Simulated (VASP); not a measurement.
# InP: relaxation of the cell

InP, F-43m (no. 216), 2 atoms in the cell. R2SCAN; PAW potentials In_d, P (PBE set).

## Input

INCAR.step1:
```
SYSTEM = InP
ALGO = Normal ; EDIFF = 1E-8
EDIFFG = -0.005 ; ENCUT = 460
IBRION = 2 ; ISIF = 3
ISMEAR = 0 ; KPAR = 2
LASPH = .True. ; LCHARG = .False.
LMIXTAU = .True. ; LREAL = .False.
LWAVE = .False. ; METAGGA = R2SCAN
NELM = 120 ; NSW = 60
PREC = Accurate ; SIGMA = 0.02
```

INCAR.step2, as INCAR.step1 but for:
```
- EDIFFG = -0.005
- IBRION = 2
+ EDIFFG = -0.001
+ IBRION = 1
```

KPOINTS:
```
k-points
0
Gamma
  10 10 10
```

POSCAR.step1:
```
InP
1.0
    0.0000000000      2.9305000000      2.9305000000
    2.9305000000      0.0000000000      2.9305000000
    2.9305000000      2.9305000000      0.0000000000
In P
1 1
Direct
    0.0000000000      0.0000000000      0.0000000000
    0.7500000000      0.7500000000      0.7500000000
```

Commands (each step's output is kept before the next begins):
```
cat potpaw_PBE.64/In_d/POTCAR potpaw_PBE.64/P/POTCAR > POTCAR
cp INCAR.step1 INCAR
cp POSCAR.step1 POSCAR
mpirun -np 2 vasp_std > vasp.out
cp CONTCAR POSCAR
cp INCAR.step2 INCAR
mpirun -np 2 vasp_std > vasp.out
```

## Result

- Volume (A^3): 51.467
- Pressure left (GPa): 0.00
- Ionic steps: 4
- SCF steps in all: 89

Ionic steps (each pass sets up its plane waves anew for its first cell):

| Pass | Step | Energy (eV) | Volume (A^3/atom) | Pressure (GPa) | SCF steps |
|---|---|---|---|---|---|
| 1 | 1 | -32.29240 | 25.1666 | 1.60 | 24 |
| 1 | 2 | -32.29584 | 26.0951 | -0.91 | 20 |
| 1 | 3 | -32.29793 | 25.7333 | 0.01 | 19 |
| 2 | 4 | -32.29811 | 25.7333 | -0.00 | 26 |

The volume after each pass is 25.7333, 25.7333 A^3/atom.

VASP 6.6.1 took 204 s on 2 cores (Intel Xeon 6975P-C (Granite Rapids)), a shared host.
